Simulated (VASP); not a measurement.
Ga2Pt, 3 atoms in the cell. Symmetry: Fm-3m, No. 225, cubic system. Conventional cell: a = 5.936 Å, b = 5.936 Å, c = 5.936 Å, α = 90.00°, β = 90.00°, γ = 90.00°. Ga (site symmetry -43m) is surrounded by 4 Pt at 2.57 Å. Around Pt (site symmetry m-3m) lie 8 Ga at 2.57 Å. The cell comes from a database or a generator and needn't be the stable form of this composition.

- Program: VASP 6.6.1
- Task: relaxation of cell and atoms
- Functional: PBE
- Potentials or basis: VASP PAW PBE potentials, release 64 (Ga_d, Pt)
- Cutoff: 600 eV
- k mesh: 6 × 6 × 6
- Occupations: gaussian, width 0.1 eV
- Spin: no spin polarisation
- Dipole correction: no
- Further INCAR settings: ALGO = Fast; EDIFF = 1e-07; IBRION = 2; EDIFFG = -0.04; NSW = 60; ISIF = 3

Potentials or basis: VASP PAW PBE potentials, release 64 (Ga_d, Pt).

Command:

```bash
$ cat potpaw_PBE.64/Ga_d/POTCAR potpaw_PBE.64/Pt/POTCAR > POTCAR
$ mpirun -np 1 vasp_std > vasp.out
```

Hardware: 1 thread of Intel(R) Xeon(R) Platinum 8488C (Sapphire Rapids), with other jobs on the host.

Question: How long does it take, and how much memory?

Answer: It took 89 s on 1 thread of Intel(R) Xeon(R) Platinum 8488C (Sapphire Rapids) (shared host), peak memory 0.22 GiB. Counts: scf iterations 41, k points 16, ion steps 3.
